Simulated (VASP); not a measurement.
# YSb (Fm-3m) in VASP: further runs

YSb is run at these levels: PBEsol; tasks: single point, relaxation of cell and atoms.

Everything below comes from runs of VASP 6.6.1. Logs are shortened: lines on timing, memory, paths and dates and some standing lists are left out, and cuts for length are marked.

## (1) The cell of the first run

The structure is cubic, space group Fm-3m (No. 225). The conventional cell has a = 6.190 Å, b = 6.190 Å, c = 6.190 Å, α = 90.00°, β = 90.00°, γ = 90.00°. Within 4.1 Å of Y (site symmetry m-3m) lie 6 Sb at 3.10 Å. Sb (site symmetry m-3m) has 6 Y at 3.10 Å within 4.1 Å.

## (2) Single point, PBEsol, collinear spin

File INCAR:

```
PREC = Accurate ; ENCUT = 500
EDIFF = 1E-6 ; ISMEAR = 0
SIGMA = 0.1 ; LREAL = False
LASPH = True ; NELM = 200
ALGO = Normal ; ISIF = 2
LWAVE = False ; LCHARG = True
ISPIN = 2 ; MAGMOM = 1 0
LORBIT = 11 ; LMAXMIX = 4
GGA = PS ; LELF = True
LVHAR = True ; NBANDS = 19
GGA_COMPAT = False
```

File KPOINTS:

```
regular mesh
0
Gamma
  6 6 6
```

File POSCAR:

```
YSb
1.0
    0.0000000000      3.0950000000      3.0950000000
    3.0950000000      0.0000000000      3.0950000000
    3.0950000000      3.0950000000      0.0000000000
Y Sb
1 1
Direct
    0.5000000000      0.5000000000      0.5000000000
    0.0000000000      0.0000000000      0.0000000000
```

Potentials or basis: VASP PAW PBE potentials, release 64 (Y_sv, Sb).

On the command line:

```
cat potpaw_PBE.64/Y_sv/POTCAR potpaw_PBE.64/Sb/POTCAR > POTCAR
mpirun -np 1 vasp_std > vasp.out
```

OUTCAR:

```text
PREC = Accurate
   ENCUT = 500
   EDIFF = 1E-6
   ISMEAR = 0
   LREAL = False
   LASPH = True
   NELM = 200
   ISIF = 2
   ISPIN = 2
   LORBIT = 11
   GGA = PS

 ion  position               nearest neighbor table
   1  0.500  0.500  0.500-   2 3.10   2 3.10   2 3.10   2 3.10   2 3.10   2 3.10
   2  0.000  0.000  0.000-   1 3.10   1 3.10   1 3.10   1 3.10   1 3.10   1 3.10

  LATTYP: Found a face centered cubic cell.
 ALAT       =     6.1900000000

  Lattice vectors:

 A1 = (   0.0000000000,   3.0950000000,   3.0950000000)
 A2 = (   3.0950000000,   0.0000000000,   3.0950000000)
 A3 = (   3.0950000000,   3.0950000000,   0.0000000000)

Analysis of symmetry for initial positions (statically):
=====================================================================
 Subroutine PRICEL returns:
 Original cell was already a primitive cell.

 Routine SETGRP: Setting up the symmetry group for a
 face centered cubic supercell.

 Subroutine GETGRP returns: Found 48 space group operations
 (whereof 48 operations were pure point group operations)
 out of a pool of 48 trial point group operations.

The static configuration has the point symmetry O_h .

Analysis of symmetry for dynamics (positions and initial velocities):
=====================================================================
 Subroutine PRICEL returns:
 Original cell was already a primitive cell.

 Routine SETGRP: Setting up the symmetry group for a
 face centered cubic supercell.

 Subroutine GETGRP returns: Found 48 space group operations
 (whereof 48 operations were pure point group operations)
 out of a pool of 48 trial point group operations.

The dynamic configuration has the point symmetry O_h .

Analysis of structural, dynamic, and magnetic symmetry:
=====================================================================
 Subroutine PRICEL returns:
 Original cell was already a primitive cell.

 Routine SETGRP: Setting up the symmetry group for a
 face centered cubic supercell.

 Subroutine GETGRP returns: Found 48 space group operations
 (whereof 48 operations were pure point group operations)
 out of a pool of 48 trial point group operations.

The overall configuration has the point symmetry O_h .

 Subroutine INISYM returns: Found 48 space group operations
 (whereof 48 operations are pure point group operations),
 and found     1 'primitive' translations

----------------------------------------------------------------------------------------

                                     Primitive cell

  volume of cell :      59.2942

  direct lattice vectors                    reciprocal lattice vectors
     0.000000000  3.095000000  3.095000000    -0.161550889  0.161550889  0.161550889
     3.095000000  0.000000000  3.095000000     0.161550889 -0.161550889  0.161550889
     3.095000000  3.095000000  0.000000000     0.161550889  0.161550889 -0.161550889

  length of vectors
     4.376990976  4.376990976  4.376990976     0.279814347  0.279814347  0.279814347

  position of ions in fractional coordinates (direct lattice)
     0.500000000  0.500000000  0.500000000
     0.000000000  0.000000000  0.000000000

  ion indices of the primitive-cell ions
   primitive index   ion index
                 1           1
                 2           2

----------------------------------------------------------------------------------------

 KPOINTS: regular mesh

Automatic generation of k-mesh.
 Grid dimensions read from file:
 generate k-points for:    6    6    6

 Generating k-lattice:

  Cartesian coordinates                     Fractional coordinates (reciprocal lattice)
    -0.026925148  0.026925148  0.026925148     0.166666667  0.000000000  0.000000000
     0.026925148 -0.026925148  0.026925148     0.000000000  0.166666667  0.000000000
     0.026925148  0.026925148 -0.026925148     0.000000000  0.000000000  0.166666667

  Length of vectors
     0.046635724  0.046635724  0.046635724

  Shift w.r.t. Gamma in fractional coordinates (k-lattice)
     0.000000000  0.000000000  0.000000000

 Subroutine IBZKPT returns following result:
 ===========================================

 Found     16 irreducible k-points:

 Following reciprocal coordinates:
            Coordinates               Weight
  0.000000  0.000000  0.000000      1.000000
  0.166667  0.000000  0.000000      8.000000
  0.333333  0.000000  0.000000      8.000000
  0.500000  0.000000  0.000000      4.000000
  0.166667  0.166667  0.000000      6.000000
  0.333333  0.166667  0.000000     24.000000
[... 8 lines left out ...]
 -0.333333  0.333333  0.166667     24.000000
 -0.333333  0.500000  0.166667     12.000000
   k-points           NKPTS =     16   k-points in BZ     NKDIM =     16   number of bands    NBANDS=     19
   number of dos      NEDOS =    301   number of ions     NIONS =      2
   total plane-waves  NPLWV =  32768
   dimension x,y,z NGX =    32 NGY =   32 NGZ =   32
   dimension x,y,z NGXF=    64 NGYF=   64 NGZF=   64
   ions per type =               1   1
   NGX,Y,Z   is equivalent  to a cutoff of  12.15, 12.15, 12.15 a.u.
   NGXF,Y,Z  is equivalent  to a cutoff of  24.31, 24.31, 24.31 a.u.
 SYSTEM =  unknown system
   PREC   = accura    normal or accurate (medium, high low for compatibility)
   ISTART =      0    job   : 0-new  1-cont  2-samecut
   ICHARG =      2    charge: 1-file 2-atom 10-const
   ISPIN  =      2    spin polarized calculation?
   LNONCOLLINEAR =      F non collinear calculations
   LSORBIT =      F    spin-orbit coupling
   LASPH  =      T    aspherical Exc in radial PAW
   ENCUT  =  500.0 eV  36.75 Ry    6.06 a.u.   7.98  7.98  7.98*2*pi/ulx,y,z
   NELM   =    200;   NELMIN=  2; NELMDL= -5     # of ELM steps
   EDIFF  = 0.1E-05   stopping-criterion for ELM
   LREAL  =      F    real-space projection
   EDIFFG = 0.1E-04   stopping-criterion for IOM
   NSW    =      0    number of steps for IOM
   IBRION =     -1    ionic relax: 0-MD 1-quasi-New 2-CG
   NFREE  =      0    steps in history (QN), initial steepest desc. (CG)
   ISIF   =      2    stress and relaxation
   ISYM   =      2    0-nonsym 1-usesym 2-fastsym
   POTIM  = 0.5000    time-step for ionic-motion
   TEBEG  =    0.0;   TEEND  =   0.0 temperature during run
   PSTRESS=    0.0 pullay stress
   NELECT =      16.0000    total number of electrons
   NUPDOWN=      -1.0000    fix difference up-down
   EMIN   =  10.00;   EMAX   =-10.00  energy-range for DOS
   EFERMI =   0.00;   METHOD = LEGACY
   ISMEAR =     0;   SIGMA  =   0.10  broadening in eV -4-tet -1-fermi 0-gaus
   EFERMI_NEDOS =   21; number of points for ismear=-14 and -15
   IALGO  =     38    algorithm
   IMIX   =      4    mixing-type and parameters
     AMIX     =   0.40;   BMIX     =  1.00
     AMIX_MAG =   1.60;   BMIX_MAG =  1.00
  volume/ion in A,a.u.               =      29.65       200.07
  Fermi-wavevector in a.u.,A,eV,Ry     =   1.057899  1.999139 15.226962  1.119150
  Thomas-Fermi vector in A             =   2.193189
   LORBIT       =     11    0 simple, 1 ext, 2 COOP (PROOUT), +10 PAW based schemes
   GGA     = PS    functional components
   LHFCALC =     F    Hartree Fock is set to
   AEXX    =    0.0000 exact exchange contribution
   IVDW    =     0    specifies the selected vdW correction
   LEPSILON=     F    determine dielectric tensor
   LRPA    =     F    only Hartree local field effects (RPA)
 spin polarized calculation
 Gauss-broadening in eV      SIGMA  =   0.10
  energy-cutoff  :      500.00
  volume of cell :       59.29
 maximum number of plane-waves:      1524
   NGX = 15   NGY = 15   NGZ = 15

 number of electron      15.9999999 magnetization      -0.0002593

 number of electron      15.9999999 magnetization       0.0000878

 Free energy of the ion-electron system (eV)
  ---------------------------------------------------
  ext. energy  EPLUGINS =         0.00000000
  ---------------------------------------------------
  free energy    TOTEN  =       -13.75966669 eV

  energy without entropy =      -13.75570308  energy(sigma->0) =      -13.75768488

 E-fermi :   4.8060     XC(G=0):  -9.7906

 val. band max:        4.7543476999   @ k =   0.1667   0.1667   0.0000
 cond. band min:       4.8121119893   @ k =   0.3333   0.3333   0.0000
 fundamental gap:      0.0577642894
 Fermi energy:         4.8059731126

 spin component 1

 k-point     1 :       0.0000    0.0000    0.0000
  band No.  band energies     occupation
      1     -37.8029      1.00000
      2     -17.7840      1.00000
      3     -17.7840      1.00000
      4     -17.7840      1.00000
      5      -4.8595      1.00000
      6       5.7444      0.00000
[... 11 lines left out ...]
     18      16.3910      0.00000
     19      16.5089      0.00000
[... 309 lines left out ...]
 k-point    16 :      -0.3333    0.5000    0.1667
  band No.  band energies     occupation
      1     -37.7959      1.00000
      2     -17.8541      1.00000
      3     -17.8296      1.00000
      4     -17.8178      1.00000
      5      -3.5342      1.00000
      6       2.2992      1.00000
[... 11 lines left out ...]
     18      16.3396      0.00000
     19      16.9938      0.00000
 Fermi energy:         4.8059731126

 spin component 2

 k-point     1 :       0.0000    0.0000    0.0000
  band No.  band energies     occupation
      1     -37.8028      1.00000
      2     -17.7839      1.00000
      3     -17.7839      1.00000
      4     -17.7839      1.00000
      5      -4.8595      1.00000
      6       5.7444      0.00000
[... 11 lines left out ...]
     18      16.3884      0.00000
     19      16.5089      0.00000
[... 309 lines left out ...]
 k-point    16 :      -0.3333    0.5000    0.1667
  band No.  band energies     occupation
      1     -37.7959      1.00000
      2     -17.8540      1.00000
      3     -17.8296      1.00000
      4     -17.8177      1.00000
      5      -3.5342      1.00000
      6       2.2991      1.00000
[... 11 lines left out ...]
     18      16.3395      0.00000
     19      16.9937      0.00000

------------------------ aborting loop because EDIFF is reached ----------------------------------------

  FORCE on cell =-STRESS in cart. coord.  units (eV):
  Direction    XX          YY          ZZ          XY          YZ          ZX
  --------------------------------------------------------------------------------------
  -------------------------------------------------------------------------------------
  Total       -0.7599733     -0.7599733     -0.7599733     -0.0000000     -0.0000000     -0.0000000
  in kB      -20.5351066    -20.5351066    -20.5351066     -0.0000000     -0.0000000     -0.0000000
  external PRESSURE =     -20.5351066 kB  Pullay stress =       0.0000000 kB

 VOLUME and BASIS-vectors are now :
 -----------------------------------------------------------------------------
  energy-cutoff  :      500.00
  volume of cell :       59.29
      direct lattice vectors                 reciprocal lattice vectors
     0.000000000  3.095000000  3.095000000    -0.161550889  0.161550889  0.161550889
     3.095000000  0.000000000  3.095000000     0.161550889 -0.161550889  0.161550889
     3.095000000  3.095000000  0.000000000     0.161550889  0.161550889 -0.161550889

 POSITION                                       TOTAL-FORCE (eV/Angst)
 -----------------------------------------------------------------------------------
      3.09500      3.09500      3.09500        -0.000000     -0.000000     -0.000000
      0.00000      0.00000      0.00000         0.000000      0.000000      0.000000
 -----------------------------------------------------------------------------------
    total drift:                               -0.000000     -0.000000      0.000000

  FREE ENERGIE OF THE ION-ELECTRON SYSTEM (eV)
  ---------------------------------------------------
  free  energy   TOTEN  =       -13.7596666886 eV

  energy  without entropy=      -13.7557030776  energy(sigma->0) =      -13.75768488

 total charge

# of ion       s       p       d       f       tot
--------------------------------------------------
    1        2.168   6.295   0.939   0.026   9.428
    2        1.117   1.441   0.013   0.000   2.571
--------------------------------------------------
tot          3.284   7.736   0.952   0.026  11.999

 magnetization (x)

# of ion       s       p       d       f       tot
--------------------------------------------------
    1       -0.000  -0.000   0.000   0.000   0.000
    2        0.000   0.000   0.000   0.000   0.000
--------------------------------------------------
tot          0.000   0.000   0.000   0.000   0.000
```

It took 22 s on 1 thread of Intel Xeon 8481C, shared host; peak memory 0.22 GiB.

Results:

| Quantity | Value |
| --- | --- |
| Free energy | -13.7597 eV |
| Pressure | -2.1 GPa |
| Band gap on the k mesh | zero (filled and empty bands overlap) |
| Net moment | 0.00 μB per cell |
| Valence electrons inside the program's atomic spheres | Y 9.43; Sb 2.57 |

Caveat: the PAW data sets were made with another functional, which shifts forces and pressure a little; spin-orbit coupling is left out, which moves the levels of the heavy elements.

(Continued in part 2 of 2.)

The gap in the log of VASP goes by the Fermi energy; the results here count the filled bands.